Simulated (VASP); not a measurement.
# Si8S16O (a cell with a defect) in VASP: single point with PBE

Aim: the single point of Si8S16O (a cell with a defect) with PBE.

Everything below comes from runs of VASP 6.6.1. Logs are shortened: lines on timing, memory, paths and dates and some standing lists are left out, and cuts for length are marked.

## Step 1: The crystal as given

The cell holds a defect, 25 atoms: a = 8.476 Å, b = 8.476 Å, c = 11.088 Å, α = 90.00°, β = 90.00°, γ = 97.43°.

## Step 2: Single point, PBE

Input file INCAR:

```
PREC = Accurate ; ENCUT = 520
EDIFF = 1E-6 ; ISMEAR = 0
SIGMA = 0.02 ; LREAL = Auto
LASPH = True ; NELM = 100
ALGO = Fast ; ISIF = 2
LWAVE = False ; LCHARG = False
GGA = PE ; NBANDS = 85
```

Input file KPOINTS:

```
Automatic mesh
0
Gamma
  2 2 2
  0.5 0.5 0.5
```

Input file POSCAR:

```
Si8S16O
1.0
   -6.3694084658      0.0000000000     -5.5926733206
    6.3694084658      0.0000000000     -5.5926733206
    0.0000000000    -11.0875935002      0.0000000000
Si S O
8 16 1
Direct
    0.1279718695      0.6238902120      0.4940538450
    0.1187546240      0.1291612216     -0.0034852247
    0.6278281163      0.1235963272      0.4923419133
    0.6431570432      0.6303205243     -0.0097696239
    0.3783530438      0.8734709240      0.4930947754
    0.3935872708      0.3306607452     -0.0232327901
    0.8773254977      0.3741358956      0.4932066361
    0.8649538035      0.8957700188     -0.0037518063
    0.0777778926      0.9169267124      0.1026015699
    0.0930939262      0.4075017374      0.5971454125
    0.6461788605      0.4486004374      0.1251612097
    0.5949018067      0.9075959155      0.5960097823
    0.4117517563      0.0890115227      0.3889488790
    0.4451218375      0.5484658429      0.8777960139
    0.9115773737      0.5912051572      0.3908787622
    0.8925701985      0.1229765560      0.9093015254
    0.3096023719      0.1328272529      0.8673646621
    0.3429351565      0.6577133318      0.3892789566
    0.8458611524      0.6954328739      0.8767994636
    0.8434226035      0.1592114830      0.3882219517
    0.1635489135      0.8392139907      0.5982727196
    0.1987597905      0.3374684101      0.0991295380
    0.6615005008      0.3388953097      0.5968273254
    0.6476254111      0.8422449658      0.0959490137
    0.5610986160      0.2901389614      1.0429247513
```

Potentials or basis: VASP PAW PBE potentials, release 64 (Si, S, O).

Command:

```sh
$ cat potpaw_PBE.64/Si/POTCAR potpaw_PBE.64/S/POTCAR potpaw_PBE.64/O/POTCAR > POTCAR
$ mpirun -np 1 vasp_std > vasp.out
```

OUTCAR:

```text
PREC = Accurate
   ENCUT = 520
   EDIFF = 1E-6
   ISMEAR = 0
   LREAL = Auto
   LASPH = True
   NELM = 100
   ISIF = 2
   GGA = PE

 ion  position               nearest neighbor table
   1  0.128  0.624  0.494-  21 2.15  18 2.15  10 2.15  15 2.15   5 2.80   7 2.80
   2  0.119  0.129  0.997-  22 2.14   9 2.14  16 2.14  17 2.16   6 2.71   8 2.73
   3  0.628  0.124  0.492-  13 2.15  12 2.15  23 2.15  20 2.15   5 2.79   7 2.80
   4  0.643  0.630  0.990-  14 2.13  24 2.14  19 2.14  11 2.15   8 2.74   6 3.09
   5  0.378  0.873  0.493-  12 2.15  13 2.15  18 2.15  21 2.15   3 2.79   1 2.80
   6  0.394  0.331  0.977-  25 1.67  17 2.12  14 2.14  22 2.14   2 2.71  11 2.78   4 3.09
   7  0.877  0.374  0.493-  23 2.15  15 2.15  10 2.15  20 2.15   3 2.80   1 2.80
   8  0.865  0.896  0.996-  16 2.14  19 2.14   9 2.14  24 2.15   2 2.73   4 2.74
   9  0.078  0.917  0.103-   2 2.14   8 2.14
  10  0.093  0.408  0.597-   1 2.15   7 2.15
  11  0.646  0.449  0.125-  25 1.70   4 2.15   6 2.78
  12  0.595  0.908  0.596-   5 2.15   3 2.15
  13  0.412  0.089  0.389-   3 2.15   5 2.15
  14  0.445  0.548  0.878-   4 2.13   6 2.14
  15  0.912  0.591  0.391-   1 2.15   7 2.15
  16  0.893  0.123  0.909-   8 2.14   2 2.14
  17  0.310  0.133  0.867-   6 2.12   2 2.16
  18  0.343  0.658  0.389-   1 2.15   5 2.15
  19  0.846  0.695  0.877-   8 2.14   4 2.14
  20  0.843  0.159  0.388-   3 2.15   7 2.15
  21  0.164  0.839  0.598-   1 2.15   5 2.15
  22  0.199  0.337  0.099-   2 2.14   6 2.14
  23  0.662  0.339  0.597-   7 2.15   3 2.15
  24  0.648  0.842  0.096-   4 2.14   8 2.15
  25  0.561  0.290  0.043-   6 1.67  11 1.70

  LATTYP: Found a base centered orthorhombic cell.
 ALAT       =    11.1853466412
 B/A-ratio  =     1.1388844119
 C/A-ratio  =     0.9912606069

  Lattice vectors:

 A1 = (  -6.3694084658,   0.0000000000,  -5.5926733206)
 A2 = (   6.3694084658,   0.0000000000,  -5.5926733206)
 A3 = (   0.0000000000, -11.0875935002,   0.0000000000)

Analysis of symmetry for initial positions (statically):
=====================================================================
 Subroutine PRICEL returns:
 Original cell was already a primitive cell.

 Routine SETGRP: Setting up the symmetry group for a
 base centered orthorhombic supercell.

 Subroutine GETGRP returns: Found  1 space group operations
 (whereof  1 operations were pure point group operations)
 out of a pool of  8 trial point group operations.

The static configuration has the point symmetry C_1 .

Analysis of symmetry for dynamics (positions and initial velocities):
=====================================================================
 Subroutine PRICEL returns:
[... 144 lines left out ...]
   PSTRESS=    0.0 pullay stress
   NELECT =     134.0000    total number of electrons
   NUPDOWN=      -1.0000    fix difference up-down
   EMIN   =  10.00;   EMAX   =-10.00  energy-range for DOS
   EFERMI =   0.00;   METHOD = LEGACY
   ISMEAR =     0;   SIGMA  =   0.02  broadening in eV -4-tet -1-fermi 0-gaus
   EFERMI_NEDOS =   21; number of points for ismear=-14 and -15
   IALGO  =     68    algorithm
   IMIX   =      4    mixing-type and parameters
     AMIX     =   0.40;   BMIX     =  1.00
     AMIX_MAG =   1.60;   BMIX_MAG =  1.00
  volume/ion in A,a.u.               =      31.60       213.23
  Fermi-wavevector in a.u.,A,eV,Ry     =   0.906250  1.712563 11.174306  0.821288
  Thomas-Fermi vector in A             =   2.029915
   LORBIT       =      0    0 simple, 1 ext, 2 COOP (PROOUT), +10 PAW based schemes
   GGA     = PE    functional components
   LHFCALC =     F    Hartree Fock is set to
   AEXX    =    0.0000 exact exchange contribution
   IVDW    =     0    specifies the selected vdW correction
   LEPSILON=     F    determine dielectric tensor
   LRPA    =     F    only Hartree local field effects (RPA)
 non-spin polarized calculation
 RMM-DIIS sequential band-by-band and
 Gauss-broadening in eV      SIGMA  =   0.02
  energy-cutoff  :      520.00
  volume of cell :      789.92
 maximum number of plane-waves:     21274
   NGX = 31   NGY = 31   NGZ = 41

 number of electron     133.9999998 magnetization

 Free energy of the ion-electron system (eV)
  ---------------------------------------------------
  ext. energy  EPLUGINS =         0.00000000
  ---------------------------------------------------
  free energy    TOTEN  =      -131.93129287 eV

  energy without entropy =     -131.93129287  energy(sigma->0) =     -131.93129287

 E-fermi :   0.1428     XC(G=0):  -6.9258

 val. band max:       -0.0076946692   @ k =   0.2500  -0.2500   0.2500
 cond. band min:       3.1438012911   @ k =  -0.2500  -0.2500   0.2500
 fundamental gap:      3.1514959603
 Fermi energy:         0.1428162720

 k-point     1 :       0.2500    0.2500    0.2500
  band No.  band energies     occupation
      1     -20.1022      2.00000
      2     -14.1493      2.00000
      3     -14.0363      2.00000
      4     -14.0264      2.00000
      5     -13.7259      2.00000
      6     -12.8819      2.00000
[... 317 lines left out ...]
     78       4.7652      0.00000
     79       4.8090      0.00000
 [bands above 79 left out]

------------------------ aborting loop because EDIFF is reached ----------------------------------------

  FORCE on cell =-STRESS in cart. coord.  units (eV):
  Direction    XX          YY          ZZ          XY          YZ          ZX
  --------------------------------------------------------------------------------------
  -------------------------------------------------------------------------------------
  Total       -0.4816788     -0.3281381      3.6795201      0.0363998      0.0845442      0.1557350
  in kB       -0.9769723     -0.6655512      7.4630426      0.0738284      0.1714781      0.3158720
  external PRESSURE =       1.9401730 kB  Pullay stress =       0.0000000 kB

 VOLUME and BASIS-vectors are now :
 -----------------------------------------------------------------------------
  energy-cutoff  :      520.00
  volume of cell :      789.92
      direct lattice vectors                 reciprocal lattice vectors
    -6.369408466  0.000000000 -5.592673321    -0.078500225  0.000000000 -0.089402683
     6.369408466  0.000000000 -5.592673321     0.078500225  0.000000000 -0.089402683
     0.000000000-11.087593500  0.000000000     0.000000000 -0.090190897  0.000000000

 POSITION                                       TOTAL-FORCE (eV/Angst)
 -----------------------------------------------------------------------------------
      3.15871     -5.47787     -4.20492        -0.004437      0.002116     -0.000921
      0.06628    -11.04895     -1.38651        -0.006751      0.008327     -0.001206
     -3.21166     -5.45889     -4.20247        -0.003266     -0.001208      0.000406
     -0.08176    -10.97927     -7.12214         0.010318      0.005152     -0.018011
      3.15361     -5.46723     -7.00104        -0.003150      0.000857     -0.001585
     -0.40080    -10.83000     -4.05048         0.058374      0.050168      0.066113
[... 17 lines left out ...]
      1.23961     -1.06384     -8.33236        -0.031005      0.029356     -0.003391
     -1.72585     -0.47593     -4.76069        -0.003312     -0.076216     -0.095763
 -----------------------------------------------------------------------------------
    total drift:                               -0.011101      0.007536     -0.006204

  FREE ENERGIE OF THE ION-ELECTRON SYSTEM (eV)
  ---------------------------------------------------
  free  energy   TOTEN  =      -131.9312928682 eV

  energy  without entropy=     -131.9312928682  energy(sigma->0) =     -131.93129287
```

Wall time 4.9 min (1 thread of Intel Xeon 6975P-C (Granite Rapids), shared host); peak memory 0.75 GiB.

What came out:

* Free energy: -131.9313 eV
* Pressure: 0.2 GPa
* Largest force: 0.122 eV/Å
* Band gap on the k mesh: 3.15 eV, indirect (least direct gap 3.18 eV)

Forces on the atoms (eV/Å):
```
Si  -0.004  0.002 -0.001
Si  -0.007  0.008 -0.001
Si  -0.003 -0.001  0.000
Si   0.010  0.005 -0.018
Si  -0.003  0.001 -0.002
Si   0.058  0.050  0.066
Si  -0.006  0.002  0.001
Si   0.001  0.004  0.003
S    0.033  0.028  0.000
S    0.036  0.032 -0.002
S   -0.029  0.055  0.052
S    0.035  0.033  0.000
S   -0.032 -0.031 -0.001
S   -0.021 -0.035  0.001
S   -0.030 -0.032  0.001
S   -0.039 -0.026 -0.002
S    0.024 -0.034 -0.007
S    0.035 -0.032  0.000
S    0.022 -0.039  0.002
S    0.036 -0.034  0.001
S   -0.032  0.033  0.000
S   -0.020  0.024  0.006
S   -0.029  0.033 -0.002
S   -0.031  0.029 -0.003
O   -0.003 -0.076 -0.096
```

Levels at points of the mesh, in eV from the valence-band top:
```tsv
k point	band 65	band 66	band 67	band 68	band 69	band 70
(0.25, 0.25, 0.25)	-0.30	-0.22	-0.02	3.18	3.32	3.55
```
